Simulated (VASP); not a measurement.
# Si₅₃C: formation energy: C on Si

Si₅₃C, defect, 54 atoms in the cell. PBE, supercell with a point defect; PAW potentials C, Si (PBE set).

Defect: C on Si; Supercell matrix on the primitive cell: 3 × 0 × 0, 0 × 3 × 0, 0 × 0 × 3; Atoms relaxed: yes.

## Input

INCAR.step1:
```
PREC = Accurate
ENCUT = 500
EDIFF = 1E-7
ISMEAR = 0
SIGMA = 0.05
ALGO = Normal
LREAL = False
LASPH = True
NELM = 100
LWAVE = False
LCHARG = False
IBRION = 2
NSW = 30
ISIF = 3
EDIFFG = -0.005
KPAR = 4
```

INCAR.step2, as INCAR.step1 but for:
```
- ENCUT = 500
- EDIFF = 1E-7
- NSW = 30
- EDIFFG = -0.005
+ ENCUT = 600
+ EDIFF = 1E-6
+ NSW = 25
+ EDIFFG = -0.01
```

INCAR.step3, as INCAR.step2 but for:
```
- ENCUT = 600
- IBRION = 2
- NSW = 25
- ISIF = 3
- EDIFFG = -0.01
+ ENCUT = 500
```

INCAR.step4, as INCAR.step3 but for:
```
- LREAL = False
- KPAR = 4
+ LREAL = Auto
+ ISYM = 2
+ KPAR = 2
+ NCORE = 4
```

INCAR.step5, as INCAR.step4 but for:
```
- EDIFF = 1E-6
- ISYM = 2
+ EDIFF = 1E-5
+ ISYM = 0
+ IBRION = 2
+ NSW = 40
+ EDIFFG = -0.03
+ POTIM = 0.4
```

KPOINTS.step1:
```
k-points
0
Gamma
  7 7 7
```

KPOINTS.step2:
```
k-points
0
Gamma
  11 11 11
```

KPOINTS.step4:
```
k-points
0
Gamma
  2 2 2
```

POSCAR.step1:
```
Si
1.0
    0.0000000000      2.7218511900      2.7218511900
    2.7218511900      0.0000000000      2.7218511900
    2.7218511900      2.7218511900      0.0000000000
Si
2
Direct
    0.0000000000      0.0000000000      0.0000000000
    0.2500000000      0.2500000000      0.2500000000
```

POSCAR.step2:
```
C
1.0
    0.0000000000      1.7833700000      1.7833700000
    1.7833700000      0.0000000000      1.7833700000
    1.7833700000      1.7833700000      0.0000000000
C
2
Direct
    0.2500000000      0.2500000000      0.2500000000
    0.0000000000      0.0000000000      0.0000000000
```

POSCAR.step3:
```
C
1.0
    0.0000000000      1.7858027109      1.7858027109
    1.7858027109      0.0000000000      1.7858027109
    1.7858027109      1.7858027109      0.0000000000
C
2
Direct
    0.2500000000      0.2500000000      0.2500000000
    0.0000000000      0.0000000000      0.0000000000
```

POSCAR.step4:
```
Si
1.0
    0.0000000000      8.2032460590      8.2032460590
    8.2032460590      0.0000000000      8.2032460590
    8.2032460590      8.2032460590      0.0000000000
Si
54
Direct
    0.0000000000      0.0000000000      0.0000000000
    0.0000000000      0.0000000000      0.3333333330
    0.0000000000      0.0000000000      0.6666666670
    0.0000000000      0.3333333330      0.0000000000
    0.0000000000      0.3333333330      0.3333333330
    0.0000000000      0.3333333330      0.6666666670
    0.0000000000      0.6666666670      0.0000000000
    0.0000000000      0.6666666670      0.3333333330
    0.0000000000      0.6666666670      0.6666666670
    0.3333333330      0.0000000000      0.0000000000
    0.3333333330      0.0000000000      0.3333333330
    0.3333333330      0.0000000000      0.6666666670
    0.3333333330      0.3333333330      0.0000000000
    0.3333333330      0.3333333330      0.3333333330
    0.3333333330      0.3333333330      0.6666666670
    0.3333333330      0.6666666670      0.0000000000
    0.3333333330      0.6666666670      0.3333333330
    0.3333333330      0.6666666670      0.6666666670
    0.6666666670      0.0000000000      0.0000000000
    0.6666666670      0.0000000000      0.3333333330
    0.6666666670      0.0000000000      0.6666666670
    0.6666666670      0.3333333330      0.0000000000
    0.6666666670      0.3333333330      0.3333333330
    0.6666666670      0.3333333330      0.6666666670
    0.6666666670      0.6666666670      0.0000000000
    0.6666666670      0.6666666670      0.3333333330
    0.6666666670      0.6666666670      0.6666666670
    0.0833333330      0.0833333330      0.0833333330
    0.0833333330      0.0833333330      0.4166666670
    0.0833333330      0.0833333330      0.7500000000
    0.0833333330      0.4166666670      0.0833333330
    0.0833333330      0.4166666670      0.4166666670
    0.0833333330      0.4166666670      0.7500000000
    0.0833333330      0.7500000000      0.0833333330
    0.0833333330      0.7500000000      0.4166666670
    0.0833333330      0.7500000000      0.7500000000
    0.4166666670      0.0833333330      0.0833333330
    0.4166666670      0.0833333330      0.4166666670
    0.4166666670      0.0833333330      0.7500000000
    0.4166666670      0.4166666670      0.0833333330
    0.4166666670      0.4166666670      0.4166666670
    0.4166666670      0.4166666670      0.7500000000
    0.4166666670      0.7500000000      0.0833333330
    0.4166666670      0.7500000000      0.4166666670
    0.4166666670      0.7500000000      0.7500000000
    0.7500000000      0.0833333330      0.0833333330
    0.7500000000      0.0833333330      0.4166666670
    0.7500000000      0.0833333330      0.7500000000
    0.7500000000      0.4166666670      0.0833333330
    0.7500000000      0.4166666670      0.4166666670
    0.7500000000      0.4166666670      0.7500000000
    0.7500000000      0.7500000000      0.0833333330
    0.7500000000      0.7500000000      0.4166666670
    0.7500000000      0.7500000000      0.7500000000
```

POSCAR.step5:
```
Si53C
1.0
    0.0000000000      8.2032460590      8.2032460590
    8.2032460590      0.0000000000      8.2032460590
    8.2032460590      8.2032460590      0.0000000000
Si C
53 1
Direct
    0.0000000000      0.0000000000      0.3333333330
    0.0000000000      0.0000000000      0.6666666670
    0.0000000000      0.3333333330      0.0000000000
    0.0000000000      0.3333333330      0.3333333330
    0.0000000000      0.3333333330      0.6666666670
    0.0000000000      0.6666666670      0.0000000000
    0.0000000000      0.6666666670      0.3333333330
    0.0000000000      0.6666666670      0.6666666670
    0.3333333330      0.0000000000      0.0000000000
    0.3333333330      0.0000000000      0.3333333330
    0.3333333330      0.0000000000      0.6666666670
    0.3333333330      0.3333333330      0.0000000000
    0.3333333330      0.3333333330      0.3333333330
    0.3333333330      0.3333333330      0.6666666670
    0.3333333330      0.6666666670      0.0000000000
    0.3333333330      0.6666666670      0.3333333330
    0.3333333330      0.6666666670      0.6666666670
    0.6666666670      0.0000000000      0.0000000000
    0.6666666670      0.0000000000      0.3333333330
    0.6666666670      0.0000000000      0.6666666670
    0.6666666670      0.3333333330      0.0000000000
    0.6666666670      0.3333333330      0.3333333330
    0.6666666670      0.3333333330      0.6666666670
    0.6666666670      0.6666666670      0.0000000000
    0.6666666670      0.6666666670      0.3333333330
    0.6666666670      0.6666666670      0.6666666670
    0.0842658910      0.0855214920      0.0817546900
    0.0833333330      0.0833333330      0.4166666670
    0.0826567720      0.0857774880      0.7480678380
    0.0833333330      0.4166666670      0.0833333330
    0.0833333330      0.4166666670      0.4166666670
    0.0833333330      0.4166666670      0.7500000000
    0.0807489910      0.7491588700      0.0905377980
    0.0833333330      0.7500000000      0.4166666670
    0.0833333330      0.7500000000      0.7500000000
    0.4166666670      0.0833333330      0.0833333330
    0.4166666670      0.0833333330      0.4166666670
    0.4166666670      0.0833333330      0.7500000000
    0.4166666670      0.4166666670      0.0833333330
    0.4166666670      0.4166666670      0.4166666670
    0.4166666670      0.4166666670      0.7500000000
    0.4166666670      0.7500000000      0.0833333330
    0.4166666670      0.7500000000      0.4166666670
    0.4166666670      0.7500000000      0.7500000000
    0.7516700710      0.0818704980      0.0786278790
    0.7500000000      0.0833333330      0.4166666670
    0.7500000000      0.0833333330      0.7500000000
    0.7500000000      0.4166666670      0.0833333330
    0.7500000000      0.4166666670      0.4166666670
    0.7500000000      0.4166666670      0.7500000000
    0.7500000000      0.7500000000      0.0833333330
    0.7500000000      0.7500000000      0.4166666670
    0.7500000000      0.7500000000      0.7500000000
    0.9984762130      0.9996952430      0.0027428170
```

Commands (each step's output is kept before the next begins):
```
cat potpaw_PBE.64/Si/POTCAR > POTCAR
cp INCAR.step1 INCAR
cp KPOINTS.step1 KPOINTS
cp POSCAR.step1 POSCAR
mpirun -np 8 vasp_std > vasp.out
cat potpaw_PBE.64/C/POTCAR > POTCAR
rm WAVECAR CHG
cp INCAR.step2 INCAR
cp KPOINTS.step2 KPOINTS
cp POSCAR.step2 POSCAR
mpirun -np 8 vasp_std > vasp.out
rm WAVECAR CHG
cp INCAR.step3 INCAR
cp POSCAR.step3 POSCAR
mpirun -np 8 vasp_std > vasp.out
cat potpaw_PBE.64/Si/POTCAR > POTCAR
rm WAVECAR CHG
cp INCAR.step4 INCAR
cp KPOINTS.step4 KPOINTS
cp POSCAR.step4 POSCAR
mpirun -np 8 vasp_std > vasp.out
cat potpaw_PBE.64/Si/POTCAR potpaw_PBE.64/C/POTCAR > POTCAR
rm WAVECAR CHG
cp INCAR.step5 INCAR
cp POSCAR.step5 POSCAR
mpirun -np 8 vasp_std > vasp.out
```

## Result

- Formation energy (eV): 1.69
- Gained by relaxing the atoms (eV): 1.77
- Moment (μB): 0.00
- Pressure added in the cell (GPa): -1.9
- Carrier in a band: none

Elements' reference energies:

| Element | eV/atom |
|---|---|
| C | -9.093 |
| Si | -5.414 |

Limits: the host's gap is that of the functional run, which is below the measured one under PBE, so levels near the band edges can shift or sink into the bands.

VASP 6.6.1 took 1272 s on 8 cores (Intel Xeon Platinum 8559C (Emerald Rapids)), a shared host.
